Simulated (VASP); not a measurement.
# LuPt3 (Pm-3m) in VASP: further runs

Runs on LuPt3. Level: LDA. Tasks: single point, relaxation of volume and atoms at fixed shape.

Everything below comes from runs of VASP 6.6.1. Logs are shortened: lines on timing, memory, paths and dates and some standing lists are left out, and cuts for length are marked.

## Step 1: The cell of the first run

Symmetry: Pm-3m, No. 221, cubic system. Conventional cell: a = 3.992 Å, b = 3.992 Å, c = 3.992 Å, α = 90.00°, β = 90.00°, γ = 90.00°. Within 3.7 Å of Lu (site symmetry m-3m) lie 12 Pt at 2.82 Å. Pt (site symmetry 4/mmm) has 4 Lu at 2.82 Å and 8 Pt at 2.82 Å within 3.7 Å.

## Step 2: Single point, LDA

The input, INCAR:

```
SYSTEM = LuPt3
PREC = Accurate
ENCUT = 520
EDIFF = 1E-6
ISMEAR = 0
SIGMA = 0.1
LREAL = .FALSE.
LASPH = .TRUE.
NELM = 100
ALGO = Normal
ISIF = 2
LWAVE = .FALSE.
LCHARG = .FALSE.
GGA = CA
NBANDS = 36
```

The input, KPOINTS:

```
Automatic mesh
0
G
  11 11 11
  0 0 0
```

The input, POSCAR:

```
LuPt3
1.0
    3.9915067793      0.0000000000      0.0000000000
    0.0000000000      3.9915067793      0.0000000000
    0.0000000000      0.0000000000      3.9915067793
Lu Pt
1 3
Direct
    0.0000000000      0.0000000000      0.0000000000
    0.0000000000      0.5000000000      0.5000000000
    0.5000000000      0.0000000000      0.5000000000
    0.5000000000      0.5000000000      0.0000000000
```

Potentials or basis: VASP PAW PBE potentials, release 64 (Lu, Pt).

Started as:

```
cat potpaw_PBE.64/Lu/POTCAR potpaw_PBE.64/Pt/POTCAR > POTCAR
mpirun -np 1 vasp_std > vasp.out
```

OUTCAR:

```text
SYSTEM = LuPt3
   PREC = Accurate
   ENCUT = 520
   EDIFF = 1E-6
   ISMEAR = 0
   LREAL = .FALSE.
   LASPH = .TRUE.
   NELM = 100
   ISIF = 2
   GGA = CA

 ion  position               nearest neighbor table
   1  0.000  0.000  0.000-   2 2.82   3 2.82   4 2.82   2 2.82   3 2.82   2 2.82   4 2.82   2 2.82
                             3 2.82   4 2.82   3 2.82   4 2.82
   2  0.000  0.500  0.500-   1 2.82   3 2.82   4 2.82   1 2.82   4 2.82   1 2.82   3 2.82   1 2.82
                             3 2.82   4 2.82   4 2.82   3 2.82
   3  0.500  0.000  0.500-   1 2.82   2 2.82   4 2.82   1 2.82   4 2.82   2 2.82   4 2.82   4 2.82
                             1 2.82   2 2.82   1 2.82   2 2.82
   4  0.500  0.500  0.000-   1 2.82   2 2.82   3 2.82   2 2.82   3 2.82   1 2.82   3 2.82   3 2.82
                             1 2.82   2 2.82   2 2.82   1 2.82

  LATTYP: Found a simple cubic cell.
 ALAT       =     3.9915067793

  Lattice vectors:

 A1 = (   3.9915067793,   0.0000000000,   0.0000000000)
 A2 = (   0.0000000000,   3.9915067793,   0.0000000000)
 A3 = (   0.0000000000,   0.0000000000,   3.9915067793)

Analysis of symmetry for initial positions (statically):
=====================================================================
 Subroutine PRICEL returns:
 Original cell was already a primitive cell.

 Routine SETGRP: Setting up the symmetry group for a
 simple cubic supercell.

 Subroutine GETGRP returns: Found 48 space group operations
 (whereof 48 operations were pure point group operations)
 out of a pool of 48 trial point group operations.

The static configuration has the point symmetry O_h .

Analysis of symmetry for dynamics (positions and initial velocities):
=====================================================================
 Subroutine PRICEL returns:
 Original cell was already a primitive cell.

 Routine SETGRP: Setting up the symmetry group for a
 simple cubic supercell.

 Subroutine GETGRP returns: Found 48 space group operations
 (whereof 48 operations were pure point group operations)
 out of a pool of 48 trial point group operations.

The dynamic configuration has the point symmetry O_h .

 Subroutine INISYM returns: Found 48 space group operations
 (whereof 48 operations are pure point group operations),
 and found     1 'primitive' translations

----------------------------------------------------------------------------------------

                                     Primitive cell

  volume of cell :      63.5932
[... 88 lines left out ...]
   LNONCOLLINEAR =      F non collinear calculations
   LSORBIT =      F    spin-orbit coupling
   LASPH  =      T    aspherical Exc in radial PAW
   ENCUT  =  520.0 eV  38.22 Ry    6.18 a.u.   7.42  7.42  7.42*2*pi/ulx,y,z
   NELM   =    100;   NELMIN=  2; NELMDL= -5     # of ELM steps
   EDIFF  = 0.1E-05   stopping-criterion for ELM
   LREAL  =      F    real-space projection
   EDIFFG = 0.1E-04   stopping-criterion for IOM
   NSW    =      0    number of steps for IOM
   IBRION =     -1    ionic relax: 0-MD 1-quasi-New 2-CG
   NFREE  =      0    steps in history (QN), initial steepest desc. (CG)
   ISIF   =      2    stress and relaxation
   ISYM   =      2    0-nonsym 1-usesym 2-fastsym
   POTIM  = 0.5000    time-step for ionic-motion
   TEBEG  =    0.0;   TEEND  =   0.0 temperature during run
   PSTRESS=    0.0 pullay stress
   NELECT =      55.0000    total number of electrons
   NUPDOWN=      -1.0000    fix difference up-down
   EMIN   =  10.00;   EMAX   =-10.00  energy-range for DOS
   EFERMI =   0.00;   METHOD = LEGACY
   ISMEAR =     0;   SIGMA  =   0.10  broadening in eV -4-tet -1-fermi 0-gaus
   EFERMI_NEDOS =   21; number of points for ismear=-14 and -15
   IALGO  =     38    algorithm
   IMIX   =      4    mixing-type and parameters
     AMIX     =   0.40;   BMIX     =  1.00
     AMIX_MAG =   1.60;   BMIX_MAG =  1.00
  volume/ion in A,a.u.               =      15.90       107.29
  Fermi-wavevector in a.u.,A,eV,Ry     =   1.559764  2.947526 33.101115  2.432863
  Thomas-Fermi vector in A             =   2.663075
   LORBIT       =      0    0 simple, 1 ext, 2 COOP (PROOUT), +10 PAW based schemes
   GGA     = CA    functional components
   LHFCALC =     F    Hartree Fock is set to
   AEXX    =    0.0000 exact exchange contribution
   IVDW    =     0    specifies the selected vdW correction
   LEPSILON=     F    determine dielectric tensor
   LRPA    =     F    only Hartree local field effects (RPA)
 non-spin polarized calculation
 Gauss-broadening in eV      SIGMA  =   0.10
  energy-cutoff  :      520.00
  volume of cell :       63.59
 maximum number of plane-waves:      1743
 NGX is ok and might be reduce to    30
   NGX = 15   NGY = 15   NGZ = 15

 number of electron      55.0000006 magnetization

 Free energy of the ion-electron system (eV)
  ---------------------------------------------------
  ext. energy  EPLUGINS =         0.00000000
  ---------------------------------------------------
  free energy    TOTEN  =       -32.05907903 eV

  energy without entropy =      -32.04557620  energy(sigma->0) =      -32.05232761

 E-fermi :   8.6024     XC(G=0): -13.6449

 val. band max:        8.5987187654   @ k =   0.0000   0.0000   0.0000
 cond. band min:       8.6029973075   @ k =   0.4545   0.3636   0.3636
 fundamental gap:      0.0042785420
 Fermi energy:         8.6023528154

 k-point     1 :       0.0000    0.0000    0.0000
  band No.  band energies     occupation
      1     -45.9086      2.00000
      2     -16.9013      2.00000
      3     -16.9013      2.00000
      4     -16.9013      2.00000
      5      -0.5479      2.00000
      6       2.4058      2.00000
[... 925 lines left out ...]
     35      16.6600      0.00000
     36      16.8623      0.00000

 [... further k-points ...]
[... 5 lines left out ...]
  --------------------------------------------------------------------------------------
  -------------------------------------------------------------------------------------
  Total        0.6649270      0.6649270      0.6649270      0.0000000     -0.0000000      0.0000000
  in kB       16.7522807     16.7522807     16.7522807      0.0000000     -0.0000000      0.0000000
  external PRESSURE =      16.7522807 kB  Pullay stress =       0.0000000 kB

 VOLUME and BASIS-vectors are now :
 -----------------------------------------------------------------------------
  energy-cutoff  :      520.00
  volume of cell :       63.59
      direct lattice vectors                 reciprocal lattice vectors
     3.991506779  0.000000000  0.000000000     0.250531956  0.000000000  0.000000000
     0.000000000  3.991506779  0.000000000     0.000000000  0.250531956  0.000000000
     0.000000000  0.000000000  3.991506779     0.000000000  0.000000000  0.250531956

 POSITION                                       TOTAL-FORCE (eV/Angst)
 -----------------------------------------------------------------------------------
      0.00000      0.00000      0.00000         0.000000      0.000000      0.000000
      0.00000      1.99575      1.99575         0.000000      0.000000      0.000000
      1.99575      0.00000      1.99575         0.000000      0.000000      0.000000
      1.99575      1.99575      0.00000         0.000000      0.000000      0.000000
 -----------------------------------------------------------------------------------
    total drift:                                0.000000      0.000000     -0.000000

  FREE ENERGIE OF THE ION-ELECTRON SYSTEM (eV)
  ---------------------------------------------------
  free  energy   TOTEN  =       -32.0590790291 eV

  energy  without entropy=      -32.0455761984  energy(sigma->0) =      -32.05232761
```

OSZICAR:

```text
N       E                     dE             d eps       ncg     rms          rms(c)
DAV:   1     0.389038541053E+03    0.38904E+03   -0.23840E+04  5944   0.468E+03
DAV:   2     0.129223083229E+02   -0.37612E+03   -0.35578E+03  4844   0.706E+02
DAV:   3    -0.325304028050E+02   -0.45453E+02   -0.43373E+02  4364   0.132E+02
DAV:   4    -0.349310794398E+02   -0.24007E+01   -0.23786E+01  5064   0.315E+01
DAV:   5    -0.350343958256E+02   -0.10332E+00   -0.10321E+00  5656   0.536E+00    0.205E+01
DAV:   6    -0.322931081154E+02    0.27413E+01   -0.12932E+01  5988   0.645E+01    0.796E+00
DAV:   7    -0.320993239869E+02    0.19378E+00   -0.12552E+00  5888   0.605E+01    0.431E+00
DAV:   8    -0.320632763765E+02    0.36048E-01   -0.25666E-01  5232   0.339E+00    0.107E+00
DAV:   9    -0.320589327012E+02    0.43437E-02   -0.14049E-02  5884   0.514E+00    0.218E-01
DAV:  10    -0.320590982855E+02   -0.16558E-03   -0.19359E-03  6752   0.163E+00    0.744E-02
DAV:  11    -0.320590738304E+02    0.24455E-04   -0.40204E-04  6124   0.899E-01    0.914E-03
DAV:  12    -0.320590794322E+02   -0.56017E-05   -0.69185E-05  5840   0.527E-02    0.744E-03
DAV:  13    -0.320590790291E+02    0.40303E-06   -0.11923E-06  2680   0.494E-02
   1 F= -.32059079E+02 E0= -.32052328E+02  d E =-.135028E-01
```

stdout:

```text
POSCAR found type information on POSCAR LuPt
 POSCAR found :  2 types and       4 ions
 scaLAPACK will be used
 -----------------------------------------------------------------------------
|                                                                             |
|                                                                             |
|     You enforced a specific xc type in the INCAR file but a different       |
|     I HOPE YOU KNOW WHAT YOU ARE DOING!                                     |
|                                                                             |
 -----------------------------------------------------------------------------

 LDA part: xc-table for (Slater(with rela. corr.)+CA(PZ))
 , standard interpolation
 POSCAR, INCAR and KPOINTS ok, starting setup
 FFT: planning ... GRIDC
 FFT: planning ... GRID_SOFT
 FFT: planning ... GRID
 WAVECAR not read
 entering main loop
```

Run time: 3.8 min. Hardware: 1 thread of Intel Xeon 8259CL, shared host; peak memory 0.24 GiB.

Results:

| Property | Result |
| --- | --- |
| Free energy | -32.0591 eV |
| Pressure | 1.7 GPa |
| Band gap on the k mesh | zero (an odd number of electrons rules out a gap without spin polarisation) |

Levels at points of the mesh, in eV from the Fermi level:
```
           k point  band 24  band 25  band 26  band 27  band 28  band 29  band 30  band 31
(0.00, 0.00, 0.00)     0.00     0.49     0.49     0.49     2.87     2.87     2.87     4.51
```

Caveat: the PAW data sets were made with another functional, which shifts forces and pressure a little; spin-orbit coupling is left out, which moves the levels of the heavy elements.

## Step 3: Relaxation of volume and atoms at fixed shape, LDA

This run uses another cell than the first one, of 16.33 Å³/atom.

The input, INCAR:

```
PREC = Accurate ; ENCUT = 600
EDIFF = 1E-7 ; ISMEAR = 0
SIGMA = 0.1 ; LREAL = False
LASPH = True ; NELM = 100
ALGO = Normal ; ISIF = 8
LWAVE = False ; LCHARG = False
GGA = CA ; IBRION = 2
NSW = 60 ; EDIFFG = -0.02
```

The input, KPOINTS:

```
Automatic mesh
0
Gamma
  11 11 11
```

The input, POSCAR:

```
LuPt3
1.0
    4.0270000000      0.0000000000      0.0000000000
    0.0000000000      4.0270000000      0.0000000000
    0.0000000000      0.0000000000      4.0270000000
Lu Pt
1 3
Direct
    0.0000000000      0.0000000000      0.0000000000
    0.0000000000      0.5000000000      0.5000000000
    0.5000000000      0.0000000000      0.5000000000
    0.5000000000      0.5000000000      0.0000000000
```

Potentials or basis: VASP PAW PBE potentials, release 64 (Lu, Pt).

Started as:

```
cat potpaw_PBE.64/Lu/POTCAR potpaw_PBE.64/Pt/POTCAR > POTCAR
mpirun -np 1 vasp_std > vasp.out
```

OUTCAR:

```text
PREC = Accurate
   ENCUT = 600
   EDIFF = 1E-7
   ISMEAR = 0
   LREAL = False
   LASPH = True
   NELM = 100
   ISIF = 8
   GGA = CA
   IBRION = 2
   NSW = 60
   EDIFFG = -0.02

 ion  position               nearest neighbor table
   1  0.000  0.000  0.000-   2 2.85   3 2.85   4 2.85   2 2.85   3 2.85   2 2.85   4 2.85   2 2.85
                             3 2.85   4 2.85   3 2.85   4 2.85
   2  0.000  0.500  0.500-   1 2.85   3 2.85   4 2.85   1 2.85   4 2.85   1 2.85   3 2.85   1 2.85
                             3 2.85   4 2.85   4 2.85   3 2.85
   3  0.500  0.000  0.500-   1 2.85   2 2.85   4 2.85   1 2.85   4 2.85   2 2.85   4 2.85   4 2.85
                             1 2.85   2 2.85   1 2.85   2 2.85
   4  0.500  0.500  0.000-   1 2.85   2 2.85   3 2.85   2 2.85   3 2.85   1 2.85   3 2.85   3 2.85
                             1 2.85   2 2.85   2 2.85   1 2.85

  LATTYP: Found a simple cubic cell.
 ALAT       =     4.0270000000

  Lattice vectors:

 A1 = (   4.0270000000,   0.0000000000,   0.0000000000)
 A2 = (   0.0000000000,   4.0270000000,   0.0000000000)
 A3 = (   0.0000000000,   0.0000000000,   4.0270000000)

[... 177 lines left out ...]
  free energy    TOTEN  =       -32.04544831 eV

  energy without entropy =      -32.03099968  energy(sigma->0) =      -32.03822400

------------------------ aborting loop because EDIFF is reached ----------------------------------------

  FORCE on cell =-STRESS in cart. coord.  units (eV):
  Direction    XX          YY          ZZ          XY          YZ          ZX
  --------------------------------------------------------------------------------------
  -------------------------------------------------------------------------------------
  Total       -1.6464453     -1.6464453     -1.6464453      0.0000000     -0.0000000      0.0000000
  in kB      -40.3936403    -40.3936403    -40.3936403      0.0000000     -0.0000000      0.0000000
  external PRESSURE =     -40.3936403 kB  Pullay stress =       0.0000000 kB
[... 63 lines left out ...]
--------------------------------------- Ionic step        3  -------------------------------------------

 number of electron      55.0000010 magnetization

 Free energy of the ion-electron system (eV)
  ---------------------------------------------------
  ext. energy  EPLUGINS =         0.00000000
  ---------------------------------------------------
  free energy    TOTEN  =       -32.06104541 eV

  energy without entropy =      -32.04725772  energy(sigma->0) =      -32.05415157

 E-fermi :   8.4839     XC(G=0): -13.5961

 val. band max:        8.4817933453   @ k =   0.4545   0.3636   0.3636
 cond. band min:       8.5219211227   @ k =   0.2727   0.1818   0.0909
 fundamental gap:      0.0401277774
 Fermi energy:         8.4839424823

 k-point     1 :       0.0000    0.0000    0.0000
  band No.  band energies     occupation
      1     -46.0421      2.00000
      2     -17.0286      2.00000
      3     -17.0286      2.00000
      4     -17.0286      2.00000
      5      -0.5981      2.00000
      6       2.3615      2.00000
[... 853 lines left out ...]
     32      13.7118      0.00000
     33      14.6470      0.00000

 [... further k-points ...]
[... 5 lines left out ...]
  --------------------------------------------------------------------------------------
  -------------------------------------------------------------------------------------
  Total       -0.0355735     -0.0355735     -0.0355735      0.0000000      0.0000000     -0.0000000
  in kB       -0.8889623     -0.8889623     -0.8889623      0.0000000      0.0000000     -0.0000000
  external PRESSURE =      -0.8889623 kB  Pullay stress =       0.0000000 kB
[... 19 lines left out ...]
  FREE ENERGIE OF THE ION-ELECTRON SYSTEM (eV)
  ---------------------------------------------------
  free  energy   TOTEN  =       -32.0610454077 eV

  energy  without entropy=      -32.0472577227  energy(sigma->0) =      -32.05415157

 reached required accuracy - stopping structural energy minimisation
```

OSZICAR:

```text
N       E                     dE             d eps       ncg     rms          rms(c)
DAV:   1     0.408829549566E+03    0.40883E+03   -0.26729E+04  5341   0.553E+03
DAV:   2     0.132468520040E+02   -0.39558E+03   -0.38198E+03  4480   0.726E+02
DAV:   3    -0.321716816487E+02   -0.45419E+02   -0.43595E+02  4105   0.142E+02
[... 37 lines left out ...]
DAV:   8    -0.320609004549E+02   -0.61248E-03   -0.18882E-03  5825   0.110E+00    0.563E-02
DAV:   9    -0.320610306353E+02   -0.13018E-03   -0.52329E-04  6766   0.425E-01    0.348E-02
DAV:  10    -0.320610450201E+02   -0.14385E-04   -0.81907E-05  5344   0.249E-01    0.105E-02
DAV:  11    -0.320610453985E+02   -0.37841E-06   -0.32081E-06  5650   0.454E-02    0.250E-03
DAV:  12    -0.320610454077E+02   -0.92004E-08   -0.19315E-07  3070   0.197E-02
   3 F= -.32061045E+02 E0= -.32054152E+02  d E =-.155971E-01
```

Wall time 8.6 min (1 thread of Intel Xeon 8259CL, shared host); peak memory 0.27 GiB.

What came out:

```yaml
Free_energy: -32.0610 eV
Relaxed_volume: 16.03 Å³/atom
Relaxed_cell: a = 4.002 Å, b = 4.002 Å, c = 4.002 Å, α = 90.00°, β = 90.00°, γ = 90.00°
Space_group_after_relaxing_to_0.1_Å: Pm-3m (No. 221)
Energy_gained_by_relaxing: 3.9 meV/atom
Ionic_steps: 3
Pressure_after_relaxing: -0.1 GPa
Band_gap_on_the_k_mesh: zero (an odd number of electrons rules out a gap without spin polarisation)
```

The path:
```csv
step,energy change (eV),largest force (eV/Å),pressure (GPa),volume (Å³)
1,0.0000,0.0000,-4.04,65.30
2,0.0659,0.0000,10.44,61.49
3,-0.0156,0.0000,-0.09,64.11
```

Final structure:
```cif
data_structure
_symmetry_space_group_name_H-M 'P 1'
_symmetry_Int_Tables_number 1
_cell_length_a 4.0024
_cell_length_b 4.0024
_cell_length_c 4.0024
_cell_angle_alpha 90.000
_cell_angle_beta 90.000
_cell_angle_gamma 90.000
_cell_volume 64.11
loop_
_atom_site_label
_atom_site_type_symbol
_atom_site_fract_x
_atom_site_fract_y
_atom_site_fract_z
_atom_site_occupancy
Lu1 Lu 0.00000 0.00000 0.00000 1
Pt1 Pt 0.00000 0.50000 0.50000 1
Pt2 Pt 0.50000 0.00000 0.50000 1
Pt3 Pt 0.50000 0.50000 0.00000 1
```

Caveat: the PAW data sets were made with another functional, which shifts forces and pressure a little; spin-orbit coupling is left out, which moves the levels of the heavy elements. LDA usually gives volumes a few per cent too small.

The gap in the log of VASP goes by the Fermi energy; the results here count the filled bands.